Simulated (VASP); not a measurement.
**Lattice of Sr2CuO3 across functionals and dispersion corrections**

How close do the usual functionals, with and without dispersion, come to the cell of Sr2CuO3? The levels: PBEsol, LDA, PBE, r2SCAN and PBEsol + D3(BJ). The start is a cell from a database of measured crystal structures.

Method: PBEsol, no spin polarisation; plane waves and PAW (Sr_sv, Cu, O), in the first sound run; inputs show where later runs differ, in VASP 6.6.1.

The experiments to compare with:

“Finite-size effects in the quasi-one-dimensional quantum magnets Sr2CuO3, Sr2Cu0.99M0.01O3 (M = Ni, Zn), and SrCuO2” (2015, arxiv:1501.02334) reports for Sr2CuO3, orthorhombic, linear Cu-O chains, by powder X-ray diffraction (ground floating-zone crystal): lattice constant a (a axis, Immm) 12.709 Å; lattice constant b (b axis (chain direction), Immm) 3.914 Å; lattice constant c (c axis, Immm) 3.499 Å.

### 1. Starting point

Before any relaxation, the start is as follows. The structure is orthorhombic, space group Immm (No. 71). The conventional cell has a = 3.503 Å, b = 3.916 Å, c = 12.716 Å, α = 90.00°, β = 90.00°, γ = 90.00°. Nearest to Sr lie 7 O at 2.51 to 2.63 Å. Nearest to Cu lie 4 O at 1.96 to 1.97 Å. Nearest to O lie 2 Cu at 1.96 Å and 4 Sr at 2.57 Å. Nearest to O lie 1 Cu at 1.97 Å and 5 Sr at 2.51 to 2.63 Å. Farther neighbours and most contacts between anions are not listed.

### 2. Relaxation with PBEsol

The start need not lie at this functional's minimum. ISIF = 3 frees volume, shape and positions, and EDIFFG sets the threshold on forces and stress at which the search stops. PBEsol restores the gradient expansion of exchange and is tuned for the cells of solids.

INCAR reads:

```
SYSTEM = Sr2CuO3
PREC = Accurate
ENCUT = 560
EDIFF = 1E-06
NELM = 100
ISMEAR = -1
SIGMA = 0.05
LREAL = .FALSE.
ALGO = Normal
GGA = PS
NBANDS = 30
LASPH = .TRUE.
LORBIT = 11
LWAVE = .FALSE.
LCHARG = .FALSE.
KPAR = 2
IBRION = 2
NSW = 60
ISIF = 3
EDIFFG = -0.01
```

POSCAR reads:

```
Sr2CuO3
1.0
   -3.5032000000      0.0000000000      0.0000000000
    0.0000000000      3.9159000000      0.0000000000
    1.7516000000     -1.9579500000     -6.3581500000
Sr Cu O
2 1 3
Direct
    0.3521000000      0.8521000000      0.7042000000
    0.6479000000      0.1479000000      0.2958000000
    0.0000000000      0.5000000000      0.0000000000
    0.0000000000      0.0000000000      0.0000000000
    0.1547000000      0.6547000000      0.3094000000
    0.8453000000      0.3453000000      0.6906000000
```

KPOINTS reads:

```
Automatic mesh
0
Gamma
6 6 6
0 0 0
```

PAW data sets: Sr_sv, Cu and O (PBE family, release 64).

Launch:

```sh
mpirun -np 2 vasp_std
```

Log:

```text
[banner, memory and clock lines left out]
running    2 mpi-ranks, on    1 nodes
 distrk:  each k-point on    1 cores,    2 groups
 distr:  one band on    1 cores,    1 groups

 POSCAR found type information on POSCAR SrCuO
 POSCAR found :  3 types and       6 ions
|                                                                             |
|               ----> ADVICE to this user running VASP <----                  |
|                                                                             |
|     You enforced a specific xc type in the INCAR file but a different       |
|     [... a line on the potential file left out ...]
|     I HOPE YOU KNOW WHAT YOU ARE DOING!                                     |
|                                                                             |

 LDA part: xc-table for (Slater+PW92), standard interpolation
 POSCAR, INCAR and KPOINTS ok, starting setup
 FFT: planning ... GRIDC
 FFT: planning ... GRID_SOFT
 FFT: planning ... GRID
 WAVECAR not read
 entering main loop
       N       E                     dE             d eps       ncg     rms          rms(c)
DAV:   1     0.505808665421E+03    0.50581E+03   -0.24381E+04  2768   0.192E+03
DAV:   2     0.203815046135E+02   -0.48543E+03   -0.45500E+03  3068   0.471E+02
DAV:   3    -0.428055017606E+02   -0.63187E+02   -0.61461E+02  4268   0.157E+02
DAV:   4    -0.455103882615E+02   -0.27049E+01   -0.26790E+01  3924   0.301E+01
DAV:   5    -0.456565805451E+02   -0.14619E+00   -0.14591E+00  4340   0.600E+00    0.347E+01
DAV:   6    -0.461553430481E+02   -0.49876E+00   -0.12963E+02  3644   0.171E+02    0.285E+01
DAV:   7    -0.367539563213E+02    0.94014E+01   -0.30746E+01  4010   0.103E+02    0.166E+01
DAV:   8    -0.376210248546E+02   -0.86707E+00   -0.10601E+01  3810   0.952E+01    0.888E+00
DAV:   9    -0.365951860646E+02    0.10258E+01   -0.70673E+00  3778   0.582E+01    0.278E+00
DAV:  10    -0.365230746901E+02    0.72111E-01   -0.88704E-01  4354   0.205E+01    0.684E-01
DAV:  11    -0.365324978521E+02   -0.94232E-02   -0.10486E-01  3468   0.175E+00    0.813E-01
DAV:  12    -0.365331381716E+02   -0.64032E-03   -0.62704E-03  4402   0.362E-01    0.782E-01
DAV:  13    -0.365325354427E+02    0.60273E-03   -0.51387E-04  4056   0.818E-01    0.773E-01
DAV:  14    -0.365383757551E+02   -0.58403E-02   -0.17657E-02  4018   0.149E+00    0.143E+00
DAV:  15    -0.365426293803E+02   -0.42536E-02   -0.85079E-03  4236   0.191E+00    0.178E+00
DAV:  16    -0.365495071612E+02   -0.68778E-02   -0.44869E-03  4542   0.123E+00    0.232E+00
DAV:  17    -0.365739814743E+02   -0.24474E-01   -0.20515E-02  4430   0.260E+00    0.355E+00
DAV:  18    -0.365396773305E+02    0.34304E-01   -0.45374E-02  4466   0.294E+00    0.160E+00
DAV:  19    -0.365383208790E+02    0.13565E-02   -0.54691E-03  3902   0.513E-01    0.147E+00
DAV:  20    -0.365315837119E+02    0.67372E-02   -0.16285E-02  4478   0.159E+00    0.327E-01
DAV:  21    -0.365314742728E+02    0.10944E-03   -0.23537E-03  4098   0.411E-01    0.159E-01
DAV:  22    -0.365314613504E+02    0.12922E-04   -0.10856E-03  4582   0.418E-01    0.135E-01
DAV:  23    -0.365314513905E+02    0.99598E-05   -0.88099E-05  3962   0.740E-02    0.124E-01
DAV:  24    -0.365314026658E+02    0.48725E-04   -0.14083E-04  3918   0.105E-01    0.528E-02
DAV:  25    -0.365314050889E+02   -0.24231E-05   -0.62445E-05  4392   0.113E-01    0.219E-02
DAV:  26    -0.365314020580E+02    0.30309E-05   -0.63657E-06  3720   0.411E-02    0.970E-03
DAV:  27    -0.365314034984E+02   -0.14404E-05   -0.80571E-07  1788   0.111E-02    0.213E-02
DAV:  28    -0.365314027324E+02    0.76599E-06   -0.41241E-07  1740   0.147E-02
   1 F= -.36531403E+02 E0= -.36531339E+02  d E =-.365314E+02
 curvature:   0.00 expect dE= 0.000E+00 dE for cont linesearch  0.000E+00
 trial: gam= 0.00000 g(F)=  0.511E-02 g(S)=  0.513E-01 ort = 0.000E+00 (trialstep = 0.100E+01)
 search vector abs. value=  0.564E-01
 bond charge predicted
       N       E                     dE             d eps       ncg     rms          rms(c)
DAV:   1    -0.370132745615E+02   -0.48187E+00   -0.11105E+01  3304   0.457E+01    0.639E+00
DAV:   2    -0.367263366975E+02    0.28694E+00   -0.29575E+00  3798   0.452E+01    0.254E+00
DAV:   3    -0.365813176229E+02    0.14502E+00   -0.77467E-01  3518   0.328E+01    0.156E+00
DAV:   4    -0.365478742752E+02    0.33443E-01   -0.12813E-01  4436   0.855E+00    0.926E-01
DAV:   5    -0.365464456762E+02    0.14286E-02   -0.23520E-02  4738   0.113E+00    0.102E+00
DAV:   6    -0.365502447341E+02   -0.37991E-02   -0.25457E-02  4314   0.126E+00    0.538E-01
DAV:   7    -0.365465978202E+02    0.36469E-02   -0.12895E-02  4712   0.201E+00    0.148E-01
DAV:   8    -0.365466009222E+02   -0.31020E-05   -0.28833E-03  4422   0.432E-01    0.603E-02
DAV:   9    -0.365466178570E+02   -0.16935E-04   -0.17009E-04  4314   0.752E-02    0.391E-02
DAV:  10    -0.365466249798E+02   -0.71228E-05   -0.11593E-05  3804   0.553E-02    0.240E-02
DAV:  11    -0.365466259102E+02   -0.93041E-06   -0.31059E-06  2864   0.643E-02
   2 F= -.36546626E+02 E0= -.36546588E+02  d E =-.152232E-01
[...]
3 F= -.36550738E+02 E0= -.36550693E+02  d E =-.193349E-01
[...]
4 F= -.36552971E+02 E0= -.36552928E+02  d E =-.223300E-02
[...]
5 F= -.36553384E+02 E0= -.36553343E+02  d E =-.264671E-02
[...]
6 F= -.36553383E+02 E0= -.36553342E+02  d E =-.264557E-02
 curvature:  -0.81 expect dE=-0.215E-04 dE for cont linesearch -0.226E-06
 ZBRENT: bracketing found
 ZBRENT: accuracy reached
 trial: gam= 0.01652 g(F)=  0.157E-04 g(S)=  0.107E-04 ort =-0.324E-04 (trialstep = 0.106E+01)
 search vector abs. value=  0.264E-04
 bond charge predicted
       N       E                     dE             d eps       ncg     rms          rms(c)
DAV:   1    -0.365534398225E+02   -0.55876E-04   -0.38985E-03  2796   0.473E-01    0.588E-02
DAV:   2    -0.365534133727E+02    0.26450E-04   -0.19690E-04  3886   0.301E-01    0.306E-02
DAV:   3    -0.365534049017E+02    0.84710E-05   -0.50914E-05  3752   0.248E-01    0.199E-02
DAV:   4    -0.365533985992E+02    0.63024E-05   -0.15552E-05  3852   0.134E-01    0.728E-03
DAV:   5    -0.365533982270E+02    0.37226E-06   -0.32272E-06  2672   0.184E-02
   7 F= -.36553398E+02 E0= -.36553357E+02  d E =-.149983E-04
 trial-energy change:   -0.000015  1 .order   -0.000016   -0.000028   -0.000004
 step:   1.2641(harm=  1.2641)  dis= 0.00063  next Energy=   -36.553400 (dE=-0.164E-04)
 reached required accuracy - stopping structural energy minimisation
```

Run time: 2.9 min. Hardware: 2 MPI ranks of Intel Xeon 6975P-C (Granite Rapids), shared host; peak memory 0.59 GiB; 5.8 min of CPU time.

Lines that name or quote the potential files are left out of all logs, and their timing lines are given in words.

From OUTCAR (step 2):

```text
ion  position               nearest neighbor table
   1  0.352  0.852  0.704-   5 2.51   4 2.57   4 2.57   6 2.63   6 2.63   6 2.63   6 2.63   3 3.23
                             3 3.23   3 3.23   3 3.23   2 3.69   2 3.69   2 3.69   2 3.69   2 3.76
   2  0.648  0.148  0.296-   6 2.51   4 2.57   4 2.57   5 2.63   5 2.63   5 2.63   5 2.63   3 3.23
                             3 3.23   3 3.23   3 3.23   1 3.69   1 3.69   1 3.69   1 3.69   1 3.76
   3  0.000  0.500  0.000-   4 1.96   4 1.96   6 1.97   5 1.97   2 3.23   2 3.23   2 3.23   2 3.23
                             1 3.23   1 3.23   1 3.23   1 3.23
   4  0.000  0.000  0.000-   3 1.96   3 1.96   2 2.57   1 2.57   2 2.57   1 2.57
   5  0.155  0.655  0.309-   3 1.97   1 2.51   2 2.63   2 2.63   2 2.63   2 2.63
   6  0.845  0.345  0.691-   3 1.97   2 2.51   1 2.63   1 2.63   1 2.63   1 2.63

  LATTYP: Found a body centered orthorhombic cell.
 ALAT       =     3.5032000000
 B/A-ratio  =     1.1178065768
 C/A-ratio  =     3.6299097968

 Subroutine GETGRP returns: Found  8 space group operations
 (whereof  8 operations were pure point group operations)

The static configuration has the point symmetry D_2h.

 Found     46 irreducible k-points:

   k-points           NKPTS =     46   k-points in BZ     NKDIM =     46   number of bands    NBANDS=     30

   dimension x,y,z NGX =    28 NGY =   30 NGZ =   54
   dimension x,y,z NGXF=    56 NGYF=   60 NGZF=  108

   ENCUT  =  560.0 eV  41.16 Ry    6.42 a.u.   6.76  7.56 13.27*2*pi/ulx,y,z

   NELECT =      49.0000    total number of electrons

 k-points in reciprocal lattice and weights: Automatic mesh
   0.00000000  0.00000000  0.00000000       0.005
   0.16666667  0.00000000  0.00000000       0.019
   0.33333333  0.00000000  0.00000000       0.019
   0.50000000  0.00000000  0.00000000       0.009
   0.00000000  0.16666667 -0.00000000       0.019
   0.16666667  0.16666667  0.00000000       0.037
   0.33333333  0.16666667  0.00000000       0.037
   0.50000000  0.16666667 -0.00000000       0.037
  -0.33333333  0.16666667 -0.00000000       0.037
[...]
0.00000000  0.33333333  0.33333333       0.009
   0.00000000  0.00000000  0.50000000       0.005

 average (electrostatic) potential at core
       1 -35.4064       2 -35.4064       3 -67.5506       4 -71.0197       5 -70.5643
       6 -70.5643

 E-fermi :   3.8184

 k-point     1 :       0.0000    0.0000    0.0000
  band No.  band energies     occupation
    ...
     21       1.9342      2.00000
     22       2.1377      2.00000
     23       2.2961      2.00000
     24       2.3237      2.00000
     25       2.5003      2.00000
     26       5.4486      0.00000
     27       6.9195      0.00000
     28       7.5977      0.00000
     29       9.3842      0.00000
     30       9.4110      0.00000

 k-point     2 :       0.1667    0.0000    0.0000
  band No.  band energies     occupation
    ...
     21       1.7814      2.00000
     22       1.9179      2.00000
     23       2.1900      2.00000
     24       2.2446      2.00000
     25       2.4020      2.00000
     26       6.0054      0.00000
     27       7.4649      0.00000
     28       8.3764      0.00000
     29       9.5449      0.00000
     30       9.8004      0.00000

 k-point     3 :       0.3333    0.0000    0.0000
  band No.  band energies     occupation
    ...
     21       1.5914      2.00000
     22       1.8392      2.00000
     23       1.9669      2.00000
     24       2.0096      2.00000
     25       2.5619      2.00000
     26       6.8882      0.00000
     27       8.6352      0.00000
     28       9.2403      0.00000
     29       9.7469      0.00000
     30      10.4061      0.00000

  Total        0.0170989      0.0007016      0.0177011     -0.0000000      0.0000000      0.0000000
  in kB        0.3200349      0.0131313      0.3313052     -0.0000000      0.0000000      0.0000000
  external PRESSURE =       0.2214905 kB  Pullay stress =       0.0000000 kB

  energy-cutoff  :      560.00
  volume of cell :       85.60
      direct lattice vectors                 reciprocal lattice vectors
    -3.494208395  0.000000000  0.000000000    -0.286187853 -0.000000000 -0.079957397
    -0.000000000  3.917610923  0.000000000     0.000000000  0.255257610 -0.079957397
     1.747104198 -1.958805462 -6.253330125     0.000000000  0.000000000 -0.159914794

 POSITION                                       TOTAL-FORCE (eV/Angst)
 -----------------------------------------------------------------------------------
      0.00000      1.95881     -4.41744         0.000000      0.000000      0.004362
     -1.74710      0.00000     -1.83589        -0.000000      0.000000     -0.004362
     -0.00000      1.95881     -0.00000         0.000000      0.000000      0.000000
     -0.00000     -0.00000     -0.00000        -0.000000      0.000000      0.000000
      0.00000      1.95881     -1.93197         0.000000     -0.000000     -0.001518
     -1.74710      0.00000     -4.32136         0.000000      0.000000      0.001518
 -----------------------------------------------------------------------------------
    total drift:                                0.000000      0.000000      0.000000

  FREE ENERGIE OF THE ION-ELECTRON SYSTEM (eV)
  ---------------------------------------------------
  free  energy   TOTEN  =       -36.5533982270 eV

  energy  without entropy=      -36.5533167139  energy(sigma->0) =      -36.55335747

 reached required accuracy - stopping structural energy minimisation

 total charge
# of ion       s       p       d       tot
------------------------------------------
    1        2.011   5.779   0.265   8.056
    2        2.011   5.779   0.265   8.056
    3        0.427   0.440   9.115   9.983
    4        1.559   3.414   0.000   4.972
    5        1.547   3.401   0.000   4.949
    6        1.547   3.401   0.000   4.949
--------------------------------------------------
tot          9.102  22.216   9.646  40.964

[... 3 further parts left out ...]
```

CONTCAR:

```
Sr2CuO3
   1.00000000000000
    -3.4942083950400260    0.0000000000000000    0.0000000000000000
    -0.0000000000000000    3.9176109232241902    0.0000000000000000
     1.7471041975200130   -1.9588054616120951   -6.2533301248362587
  Sr              Cu              O
     2     1     3
Direct
     0.3532068699791857    0.8532068699791858    0.7064137399583713
     0.6467931300208142    0.1467931300208143    0.2935862600416285
     0.0000000000000000    0.5000000000000000    0.0000000000000000
     0.0000000000000000    0.0000000000000000    0.0000000000000000
     0.1544749432486529    0.6544749432486529    0.3089498864973059
     0.8455250567513471    0.3455250567513470    0.6910501135026941
```

This run has no spin polarisation, although Cu can carry a moment. Its electron count is odd, so without a moment it is a metal by construction. The k-mesh is coarse for a metal. The PAW data sets were made with PBE, which is usual practice but a small mismatch for other functionals. Oxides and halides of Cu are often magnetic insulators, and a metal at this level, without U or exact exchange, may be an artefact. The run keeps the 8 symmetry operations of its start, so it cannot find a distortion of lower symmetry.

Step by step:

| step | energy less that of the first step (eV) | largest force (eV/Å) | pressure (GPa) | volume (Å³) |
| --- | --- | --- | --- | --- |
| 1 | 0.0000 | 0.1950 | -2.39 | 87.22 |
| 2 | -0.0152 | 0.1035 | 1.51 | 84.51 |
| 3 | -0.0193 | 0.0970 | 0.27 | 85.36 |
| 4 | -0.0216 | 0.0316 | 0.14 | 85.50 |
| 5 | -0.0220 | 0.0102 | 0.05 | 85.58 |
| 6 | -0.0220 | 0.0121 | 0.01 | 85.59 |
| 7 | -0.0220 | 0.0044 | 0.02 | 85.60 |

| conventional cell, symmetrised | before | after | change |
| --- | --- | --- | --- |
| a (Å) | 3.503 | 3.494 | -0.3 % |
| b (Å) | 3.916 | 3.918 | +0.0 % |
| c (Å) | 12.716 | 12.507 | -1.6 % |
| volume (Å³/atom) | 14.54 | 14.27 | -1.9 % |

The atoms that moved most (Å, as changes of fractional coordinates times the final cell):

| atom | dx | dy | dz | length |
| --- | --- | --- | --- | --- |
| Sr1 | 0.000 | 0.000 | -0.014 | 0.014 |
| Sr2 | 0.000 | 0.000 | 0.014 | 0.014 |

Final coordinates:

```xyz
6
Lattice="-3.4942 0.0000 0.0000 0.0000 3.9176 0.0000 1.7471 -1.9588 -6.2533" Properties=species:S:1:pos:R:3 pbc="T T T"
Sr    0.0000    1.9588   -4.4174
Sr   -1.7471    0.0000   -1.8359
Cu    0.0000    1.9588    0.0000
O     0.0000    0.0000    0.0000
O     0.0000    1.9588   -1.9320
O    -1.7471    0.0000   -4.3214
```

Numbers from this step:

- electrons: 49
- bands: 30
- irreducible k points: 46
- symmetry operations: 8
- free energy (TOTEN): -36.55 eV
- Fermi energy: 3.818 eV
- pressure: 0.02215 GPa
- metallic: yes
- SCF cycles over all ionic steps: 73

It ends with a largest force of 0.004 eV/Å and a pressure of 0.02 GPa. The volume lies -1.9 % from that of the database's start, which holds the thermal and zero-point expansion of its experiment. The conventional cell has a = 3.494, b = 3.918 and c = 12.507 Å.

(Part 1 of 3 ends here.)

[Lines on the potential files, build, host, timing and source positions are cut from VASP's logs without a mark.]

[Logs are printed without paths, hosts, clocks, repeated set-up lines and the standing remarks that a program may print on its own settings, such as how far it seeks lower states.]

[Hosts, paths, dates, database ids (printed as entryN), source tags and the programs' standing remarks are cut or masked in the printed files.]

[A measured line is paired with the nearest computed mode of its activity, which favours agreement.]

[In band tables of VASP the shares of atoms and orbitals are scaled to a sum of 1 inside the atoms' spheres.]
